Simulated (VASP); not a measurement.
# CaMn2Bi2: electronic free energy of the static lattice less the lowest against volume, fitted and tested on a withheld row

System: CaMn2Bi2, 1 Ca, 2 Mn and 2 Bi in the cell, space group P-3m1. From the study “A VASP study of CaMn2Bi2 (rev-vdW-DF2): structure first, properties next”.

Method: rev-vdW-DF2, spin-polarised from an antiferromagnetic start; plane waves and PAW (Ca_sv, Mn_pv, Bi_d) (VASP 6.6.1). Settings shared by all rows: PAW datasets (Ca_sv, Mn_pv, Bi_d), PAW release PBE 64, 7×7×4 k-mesh, ENCUT 400 eV, ISMEAR 1, SIGMA 0.2 eV, starting moments 0 3.814 -3.814 0.002 -0.002 μB. Of 5 collinear starts at rev-vdW-DF2, the lowest ends antiferromagnetic; experiment finds antiferromagnetic order below 150 K (arxiv:1907.07203), whose pattern may be longer, canted or incommensurate, which these cells can't show. Spin-orbit coupling is left out, and with elements this heavy it would split and shift bands near the edges, and it can change the kind of a small gap. Only a few collinear orders were tried, on the cell as listed. No search among competing phases was made, and a listed structure need not be the one stable at ambient conditions.

Each row is one run; the cell is scaled evenly and the fractional positions agree within 0.0002.

The table, with one value held back:

| volume (Å³/atom) | electronic free energy of the static lattice less the lowest (meV/atom) |
| --- | --- |
| 24.914 | 17.95 |
| 25.444 | 8.45 |
| 25.975 | 2.63 |
| 26.505 | 0.00 |
| 27.035 | 0.35 |
| 27.565 | 3.43 |
| 28.095 | ? |

What electronic free energy of the static lattice less the lowest should the row at volume = 28.095 Å³/atom hold? Fit a suitable law to the other rows.

**Law.** Energy against volume follows the Birch–Murnaghan form, which is a polynomial in the Eulerian strain: third order, a cubic in t = (V/26.505)^(−2/3) − 1. In symbols, E = c0 + c1 t + c2 t² + c3 t³, with electronic free energy of the static lattice less the lowest in meV/atom.

**Fit.** Least squares on 6 rows gives c0 = 9.0585e-4, c1 = 80.2785, c2 = 8232.5 and c3 = -734.008.

| volume (Å³/atom) | t | computed | fit | computed − fit |
| --- | --- | --- | --- | --- |
| 24.914 | 0.042132 | 17.95 | 17.942 | 0.008 |
| 25.444 | 0.02761 | 8.45 | 8.478 | -0.028 |
| 25.975 | 0.013557 | 2.63 | 2.600 | 0.030 |
| 26.505 | 0 | 0.00 | 0.001 | -0.001 |
| 27.035 | -0.013113 | 0.35 | 0.365 | -0.015 |
| 27.565 | -0.025804 | 3.43 | 3.423 | 0.007 |

The slope vanishes at t = -0.004873, so the minimum lies at V = 26.505 × (1 + t)^(−3/2) = 26.7 Å³/atom. There B = V d²E/dV² = (4/9)(1 + t)² (d²E/dt²) / V = 43.5 GPa.

Shape and fractional positions are held, so this modulus can lie above that of a cell free to relax.

**Prediction.** At volume = 28.095 Å³/atom, t = -0.038094, so the law predicts 8.930 meV/atom. The computed value is 8.85 meV/atom, 0.080 below the prediction. The row lies beyond the fitted rows, so this is an extrapolation. The miss is 4.4 times the rms residual of the fit, 0.018.

Wall times in the study that this comes from, which may hold more runs than are used here (VASP, SCF, rev-vdW-DF2, spin-polarised, CaMn2Bi2, 5 atoms, k-mesh 7×7×4, cutoff 400 eV): 7 runs, 61 to 76 s each, on 8 MPI ranks of Intel Xeon 6975P-C (Granite Rapids), shared host.

[Hosts, paths, dates, database ids (printed as entryN), source tags and the programs' standing remarks are cut or masked in the printed files.]

[A measured line is paired with the nearest computed mode of its activity, which favours agreement.]

[In band tables of VASP the shares of atoms and orbitals are scaled to a sum of 1 inside the atoms' spheres.]
